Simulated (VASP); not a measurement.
ZrRh3, 4 atoms in the cell. It takes space group Pm-3m (No. 221, cubic). The conventional cell has a = 3.927 Å, b = 3.927 Å, c = 3.927 Å, α = 90.00°, β = 90.00°, γ = 90.00°. Zr (site symmetry m-3m) is surrounded by 12 Rh at 2.78 Å. Rh (site symmetry 4/mmm) is surrounded by 4 Zr at 2.78 Å and 8 Rh at 2.78 Å. 

```yaml
Program: VASP 6.6.1
Task: single point
Functional: PBE
Potentials_or_basis: VASP PAW PBE potentials, release 64 (Zr_sv, Rh_pv)
Cutoff: 520 eV
k_mesh: 3 × 3 × 3
Occupations: fermi-dirac, width 0.05 eV
Spin: no spin polarisation
Dipole_correction: no
Further_INCAR_settings: ALGO = Fast; EDIFF = 1e-06; NBANDS = 36
```

Potentials or basis: VASP PAW PBE potentials, release 64 (Zr_sv, Rh_pv).

Launch:

```console
$ cat potpaw_PBE.64/Zr_sv/POTCAR potpaw_PBE.64/Rh_pv/POTCAR > POTCAR
$ mpirun -np 1 vasp_std > vasp.out
```

Hardware: 1 thread of Intel(R) Xeon(R) 6975P-C (Granite Rapids) (shared host).

Question: Estimate the wall time of this run.

Answer: It took 8.4 s on 1 thread of Intel(R) Xeon(R) 6975P-C (Granite Rapids) (shared host), peak memory 0.16 GiB. Counts: scf iterations 17, k points 4.
